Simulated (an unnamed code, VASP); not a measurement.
# Cross-check of TeF6 (Pnma) between VASP and the unnamed code, part 2 of 3

Aim: how closely do two programs agree when they are given the same cell, functional and k mesh? Of the first pair: The structure shown is the start of the unnamed-code relaxation below; VASP solves that cell, so the two are compared at the walk's first step.

VASP 6.6.1 and the unnamed code.

So far: The starting structure; the unnamed code: relaxation, PBE.

## Step 3: VASP: single point, PBE, start cell, pair 1

Level of this step: PBE; plane waves and PAW (Te, F) (VASP).

The same cell, functional, mesh and smearing now go to VASP, with its own data sets.

Lines of VASP's logs that name or quote its potential files are left out.

Input file INCAR:

```
SYSTEM = TeF6
PREC = Accurate
ENCUT = 520
EDIFF = 1E-06
NELM = 120
ISMEAR = -1
SIGMA = 0.01
LREAL = .FALSE.
ALGO = Normal
GGA = PE
NBANDS = 116
LORBIT = 11
LWAVE = .FALSE.
LCHARG = .FALSE.
ISIF = 2
LASPH = .TRUE.
GGA_COMPAT = .FALSE.
EFERMI = MIDGAP
KPAR = 4
```

Input file POSCAR:

```
TeF6
1.0
    9.4666280000      0.0000000000      0.0000000000
    0.0000000000      8.5763370000      0.0000000000
    0.0000000000      0.0000000000      4.9782130000
Te F
4 24
Direct
    0.6273993232      0.7500000291      0.5929943134
    0.8726005712      0.2499999709      0.0929942130
    0.3726006768      0.2499999709      0.4070056866
    0.1273993232      0.7500000291      0.9070055861
    0.2626240304      0.4010347308      0.5632270054
    0.2373759696      0.5989652692      0.0632271058
    0.7373759696      0.9010347891      0.4367727938
    0.7626239248      0.0989652109      0.9367728942
    0.0106440223      0.7500000291      0.2015056407
    0.4893559777      0.2499999709      0.7015057411
    0.9893559777      0.2499999709      0.7984941584
    0.5106440223      0.7500000291      0.2984942589
    0.2433694447      0.7500000291      0.6109407131
    0.2566305553      0.2499999709      0.1109408135
    0.7566305553      0.2499999709      0.3890590861
    0.7433694447      0.7500000291      0.8890591865
    0.0180913415      0.9015225265      0.7499164861
    0.4819086585      0.0984775901      0.2499165865
    0.9819086585      0.4015224682      0.2500835139
    0.5180913415      0.5984775318      0.7500834135
    0.9819086585      0.0984775901      0.2500835139
    0.5180913415      0.9015225265      0.7500834135
    0.0180913415      0.5984775318      0.7499164861
    0.4819086585      0.4015224682      0.2499165865
    0.2373759696      0.9010347891      0.0632271058
    0.2626240304      0.0989652109      0.5632270054
    0.7626239248      0.4010347308      0.9367728942
    0.7373759696      0.5989652692      0.4367727938
```

Input file KPOINTS:

```
Automatic mesh
0
Gamma
3 3 6
0 0 0
```

The projector-augmented-wave data sets are Te and F (PBE family, release 64).

The run is started by

```bash
$ mpirun -np 4 vasp_std
```

Numbers of over 12 decimals in the logs are rounded to 6 here.

The log of the run:

```text
[banner, memory and clock lines left out]
running    4 mpi-ranks, on    1 nodes
 distrk:  each k-point on    1 cores,    4 groups
 distr:  one band on    1 cores,    1 groups

 POSCAR found type information on POSCAR TeF
 POSCAR found :  2 types and      28 ions
|                                                                             |
|               ----> ADVICE to this user running VASP <----                  |
|                                                                             |
|     You have a (more or less) 'large supercell' and for larger cells it     |
|     might be more efficient to use real-space projection operators.         |
|     Therefore, try LREAL= Auto in the INCAR file.                           |
|     Mind: For very accurate calculation, you might also keep the            |
|     reciprocal projection scheme (i.e. LREAL=.FALSE.).                      |
|                                                                             |

 LDA part: xc-table for (Slater+PW92), standard interpolation
 POSCAR, INCAR and KPOINTS ok, starting setup
 FFT: planning ... GRIDC
 FFT: planning ... GRID_SOFT
 FFT: planning ... GRID
 WAVECAR not read
 entering main loop
       N       E                     dE             d eps       ncg     rms          rms(c)
DAV:   1     0.152924439291E+04    0.15292E+04   -0.10952E+05  3784   0.157E+03
DAV:   2    -0.372236909932E+02   -0.15665E+04   -0.15452E+04  4532   0.385E+02
DAV:   3    -0.130201895593E+03   -0.92978E+02   -0.92239E+02  4272   0.978E+01
DAV:   4    -0.131343029131E+03   -0.11411E+01   -0.11373E+01  4200   0.121E+01
DAV:   5    -0.131359351721E+03   -0.16323E-01   -0.16308E-01  4164   0.139E+00    0.508E+01
DAV:   6    -0.112077605589E+03    0.19282E+02   -0.59173E+01  4084   0.264E+01    0.303E+01
DAV:   7    -0.111532735444E+03    0.54487E+00   -0.41999E+00  4216   0.645E+00    0.790E+00
DAV:   8    -0.111454100046E+03    0.78635E-01   -0.20522E-01  4164   0.168E+00    0.305E+00
DAV:   9    -0.111446972483E+03    0.71276E-02   -0.36761E-02  4252   0.783E-01    0.887E-01
DAV:  10    -0.111449096792E+03   -0.21243E-02   -0.53016E-03  3924   0.244E-01    0.544E-01
DAV:  11    -0.111449097223E+03   -0.43046E-06   -0.10854E-03  4156   0.135E-01    0.156E-01
DAV:  12    -0.111449096305E+03    0.91778E-06   -0.20257E-04  4052   0.499E-02    0.383E-02
DAV:  13    -0.111449101061E+03   -0.47555E-05   -0.98366E-06  3856   0.115E-02    0.184E-02
DAV:  14    -0.111449102576E+03   -0.15154E-05   -0.15259E-06  2440   0.586E-03    0.112E-02
DAV:  15    -0.111449102920E+03   -0.34364E-06   -0.20137E-07  2032   0.191E-03
   1 F= -.11144910E+03 E0= -.11144910E+03  d E =0.000000E+00
```

From OUTCAR (step 3):

```text
ion  position               nearest neighbor table
   1  0.627  0.750  0.593-  28 1.83   7 1.83  12 1.84  20 1.84  22 1.84  16 1.84
   2  0.873  0.250  0.093-  27 1.83   8 1.83  11 1.84  21 1.84  19 1.84  15 1.84
   3  0.373  0.250  0.407-   5 1.83  26 1.83  18 1.84  10 1.84  24 1.84  14 1.84
   4  0.127  0.750  0.907-   6 1.83  25 1.83   9 1.84  23 1.84  17 1.84  13 1.84
   5  0.263  0.401  0.563-   3 1.83
   6  0.237  0.599  0.063-   4 1.83
   7  0.737  0.901  0.437-   1 1.83
   8  0.763  0.099  0.937-   2 1.83
   9  0.011  0.750  0.202-   4 1.84
  10  0.489  0.250  0.702-   3 1.84
  11  0.989  0.250  0.798-   2 1.84
  12  0.511  0.750  0.298-   1 1.84
  13  0.243  0.750  0.611-   4 1.84
  14  0.257  0.250  0.111-   3 1.84
  15  0.757  0.250  0.389-   2 1.84
  16  0.743  0.750  0.889-   1 1.84
  17  0.018  0.902  0.750-   4 1.84
  18  0.482  0.098  0.250-   3 1.84
  19  0.982  0.402  0.250-   2 1.84
  20  0.518  0.598  0.750-   1 1.84
  21  0.982  0.098  0.250-   2 1.84
  22  0.518  0.902  0.750-   1 1.84
  23  0.018  0.598  0.750-   4 1.84
  24  0.482  0.402  0.250-   3 1.84
  25  0.237  0.901  0.063-   4 1.83
  26  0.263  0.099  0.563-   3 1.83
  27  0.763  0.401  0.937-   2 1.83
  28  0.737  0.599  0.437-   1 1.83

  LATTYP: Found a simple orthorhombic cell.
 ALAT       =     4.9782130000
 B/A-ratio  =     1.7227742164
 C/A-ratio  =     1.9016116827

 Subroutine GETGRP returns: Found  8 space group operations
 (whereof  2 operations were pure point group operations)

The static configuration has the point symmetry S_2 .
 The point group associated with its full space group is D_2h.

 Found     16 irreducible k-points:

   k-points           NKPTS =     16   k-points in BZ     NKDIM =     16   number of bands    NBANDS=    116

   dimension x,y,z NGX =    70 NGY =   64 NGZ =   40
   dimension x,y,z NGXF=   140 NGYF=  128 NGZF=   80

   ENCUT  =  520.0 eV  38.22 Ry    6.18 a.u.  17.60 15.95  9.26*2*pi/ulx,y,z

   NELECT =     192.0000    total number of electrons

 k-points in reciprocal lattice and weights: Automatic mesh
   0.00000000  0.00000000  0.00000000       0.019
   0.33333333  0.00000000  0.00000000       0.037
   0.00000000  0.33333333  0.00000000       0.037
   0.33333333  0.33333333  0.00000000       0.074
   0.00000000  0.00000000  0.16666667       0.037
   0.33333333  0.00000000  0.16666667       0.074
   0.00000000  0.33333333  0.16666667       0.074
   0.33333333  0.33333333  0.16666667       0.148
   0.00000000  0.00000000  0.33333333       0.037
[...]
0.00000000  0.33333333  0.50000000       0.037
   0.33333333  0.33333333  0.50000000       0.074

 average (electrostatic) potential at core
       1 -96.9068       2 -96.9068       3 -96.9068       4 -96.9068       5 -79.3205
       6 -79.3205       7 -79.3205       8 -79.3205       9 -79.3271      10 -79.3272
      11 -79.3271      12 -79.3271      13 -79.3457      14 -79.3457      15 -79.3457
      16 -79.3457      17 -79.3310      18 -79.3311      19 -79.3310      20 -79.3310
      21 -79.3310      22 -79.3310      23 -79.3310      24 -79.3310      25 -79.3205
      26 -79.3205      27 -79.3205      28 -79.3205

 E-fermi :  -0.3742

 k-point     1 :       0.0000    0.0000    0.0000
  band No.  band energies     occupation
    ...
     92      -2.8702      2.00000
     93      -2.8511      2.00000
     94      -2.8465      2.00000
     95      -2.8389      2.00000
     96      -2.7507      2.00000
     97       2.0022      0.00000
     98       2.6982      0.00000
     99       2.7075      0.00000
    100       2.7107      0.00000
    101       7.2665      0.00000
    ...

 k-point     2 :       0.3333    0.0000    0.0000
  band No.  band energies     occupation
    ...
     92      -2.8656      2.00000
     93      -2.8631      2.00000
     94      -2.8502      2.00000
     95      -2.8076      2.00000
     96      -2.7636      2.00000
     97       2.1535      0.00000
     98       2.4688      0.00000
     99       2.7302      0.00000
    100       2.7732      0.00000
    101       7.3772      0.00000
    ...

 k-point     3 :       0.0000    0.3333    0.0000
  band No.  band energies     occupation
    ...
     92      -2.8853      2.00000
     93      -2.8643      2.00000
     94      -2.8613      2.00000
     95      -2.8486      2.00000
     96      -2.8181      2.00000
     97       2.1869      0.00000
     98       2.5338      0.00000
     99       2.7203      0.00000
    100       2.7219      0.00000
    101       7.3098      0.00000
    ...

  Total       16.2295304     16.1852253     16.0765829      0.0000000     -0.0000000      0.0000000
  in kB       64.3347937     64.1591655     63.7285009      0.0000000     -0.0000000      0.0000000
  external PRESSURE =      64.0741533 kB  Pullay stress =       0.0000000 kB

  energy-cutoff  :      520.00
  volume of cell :      404.18
      direct lattice vectors                 reciprocal lattice vectors
     9.466628000  0.000000000  0.000000000     0.105634234  0.000000000  0.000000000
     0.000000000  8.576337000  0.000000000     0.000000000  0.116599896  0.000000000
     0.000000000  0.000000000  4.978213000     0.000000000  0.000000000  0.200875294

 POSITION                                       TOTAL-FORCE (eV/Angst)
 -----------------------------------------------------------------------------------
      5.93936      6.43225      2.95205         0.005519      0.000000     -0.003312
      8.26059      2.14408      0.46295        -0.005519      0.000000     -0.003312
      3.52727      2.14408      2.02616        -0.005519     -0.000000      0.003312
      1.20604      6.43225      4.51527         0.005519     -0.000000      0.003312
      2.48616      3.43941      2.80386        -0.469452      0.573977      0.338884
      2.24715      5.13693      0.31476         0.469452     -0.573977      0.338884
      6.98046      7.72758      2.17435         0.469452      0.573977     -0.338884
      7.21948      0.84876      4.66345        -0.469452     -0.573977     -0.338884
      0.10076      6.43225      1.00314        -0.493952      0.000000      0.637383
      4.63255      2.14408      3.49224         0.493952     -0.000000      0.637383
      9.36587      2.14408      3.97507         0.493952      0.000000     -0.637383
      4.83408      6.43225      1.48597        -0.493952      0.000000     -0.637383
      2.30389      6.43225      3.04139         0.473776      0.000000     -0.619809
      2.42943      2.14408      0.55229        -0.473776     -0.000000     -0.619809
      7.16274      2.14408      1.93682        -0.473776      0.000000      0.619809
      7.03720      6.43225      4.42593         0.473776      0.000000      0.619809
      0.17126      7.73176      3.73324        -0.460296      0.572262     -0.357629
      4.56205      0.84458      1.24414         0.460296     -0.572262     -0.357629
      9.29536      3.44359      1.24497         0.460296      0.572262      0.357629
      4.90458      5.13274      3.73408        -0.460296     -0.572262      0.357629
      9.29536      0.84458      1.24497         0.460296     -0.572262      0.357629
      4.90458      7.73176      3.73408        -0.460296      0.572262      0.357629
      0.17126      5.13274      3.73324        -0.460296     -0.572262     -0.357629
      4.56205      3.44359      1.24414         0.460296      0.572262     -0.357629
      2.24715      7.72758      0.31476         0.469452      0.573977      0.338884
      2.48616      0.84876      2.80386        -0.469452     -0.573977      0.338884
      7.21948      3.43941      4.66345        -0.469452      0.573977     -0.338884
      6.98046      5.13693      2.17435         0.469452     -0.573977     -0.338884
 -----------------------------------------------------------------------------------
    total drift:                               -0.004955     -0.014978      0.004770

  FREE ENERGIE OF THE ION-ELECTRON SYSTEM (eV)
  ---------------------------------------------------
  free  energy   TOTEN  =      -111.4491029197 eV

  energy  without entropy=     -111.4491029197  energy(sigma->0) =     -111.44910292

 total charge
# of ion       s       p       d       tot
------------------------------------------
    1        1.154   1.535   0.596   3.285
    2        1.154   1.535   0.596   3.285
    3        1.154   1.535   0.596   3.285
    4        1.154   1.535   0.596   3.285
    5        1.756   4.336   0.000   6.092
    6        1.756   4.336   0.000   6.092
    7        1.756   4.336   0.000   6.092
    8        1.756   4.336   0.000   6.092
    9        1.756   4.335   0.000   6.092
   10        1.756   4.335   0.000   6.092
   11        1.756   4.335   0.000   6.092
   12        1.756   4.335   0.000   6.092
   13        1.756   4.338   0.000   6.094
   14        1.756   4.338   0.000   6.094
   15        1.756   4.338   0.000   6.094
   16        1.756   4.338   0.000   6.094
   17        1.756   4.335   0.000   6.092
   18        1.756   4.335   0.000   6.092
   19        1.756   4.335   0.000   6.092
   20        1.756   4.335   0.000   6.092
   21        1.756   4.335   0.000   6.092
   22        1.756   4.335   0.000   6.092
   23        1.756   4.335   0.000   6.092
   24        1.756   4.335   0.000   6.092
   25        1.756   4.336   0.000   6.092
   26        1.756   4.336   0.000   6.092
   27        1.756   4.336   0.000   6.092
   28        1.756   4.336   0.000   6.092
--------------------------------------------------
tot         46.765 110.200   2.386 159.351

[... 3 further parts left out ...]
```

The run ends at a pressure of 6.41 GPa, with forces up to 0.82 eV/Å.

## Step 4: Side by side

Known differences besides the potentials themselves: the data sets hold 232 valence electrons in the unnamed code (on its default PAW (the set named soft_2) files) and 192 in VASP; the cutoff is 420 eV in the unnamed code and 520 eV in VASP. Total energies have different zeros and are not compared.

Forces on 10 of the 28 atoms, those with the largest forces and the largest differences (eV/Å; atoms numbered as in POSCAR):

| atom | unnamed code x, y, z | VASP x, y, z |
| --- | --- | --- |
| F6 | 0.410, -0.499, 0.295 | 0.469, -0.574, 0.339 |
| F7 | 0.410, 0.499, -0.295 | 0.469, 0.574, -0.339 |
| F8 | -0.410, -0.499, -0.295 | -0.469, -0.574, -0.339 |
| F18 | 0.402, -0.499, -0.315 | 0.460, -0.572, -0.358 |
| F19 | 0.402, 0.499, 0.315 | 0.460, 0.572, 0.358 |
| F20 | -0.402, -0.499, 0.315 | -0.460, -0.572, 0.358 |
| F21 | 0.402, -0.499, 0.315 | 0.460, -0.572, 0.358 |
| F22 | -0.402, 0.499, 0.315 | -0.460, 0.572, 0.358 |
| F23 | -0.402, -0.499, -0.315 | -0.460, -0.572, -0.358 |
| F24 | 0.402, 0.499, -0.315 | 0.460, 0.572, -0.358 |

The forces differ by 55 meV/Å r.m.s., which is 12.8 % of the r.m.s. force of 0.432 eV/Å (both taken over all components).

## Step 5: unnamed code: relaxation, PBE

This run makes the geometry at which the two programs are then compared. The cell compared in this pair holds 561.64 Å³, against 404.18 Å³ for the pair before.

The structure compared here is the end of the unnamed-code relaxation.

This is the run of step 2 again, met here at its other cell.

(Continued in part 3 of 3.)

[Lines on the potential files, build, host, timing and source positions are cut from VASP's logs without a mark.]

[Logs are printed without paths, hosts, clocks, repeated set-up lines and the standing remarks that a program may print on its own settings, such as how far it seeks lower states.]

[Hosts, paths, dates, database ids (printed as entryN), source tags and the programs' standing remarks are cut or masked in the printed files.]

[VASP runs that did not converge can be left out without a line of their own.]
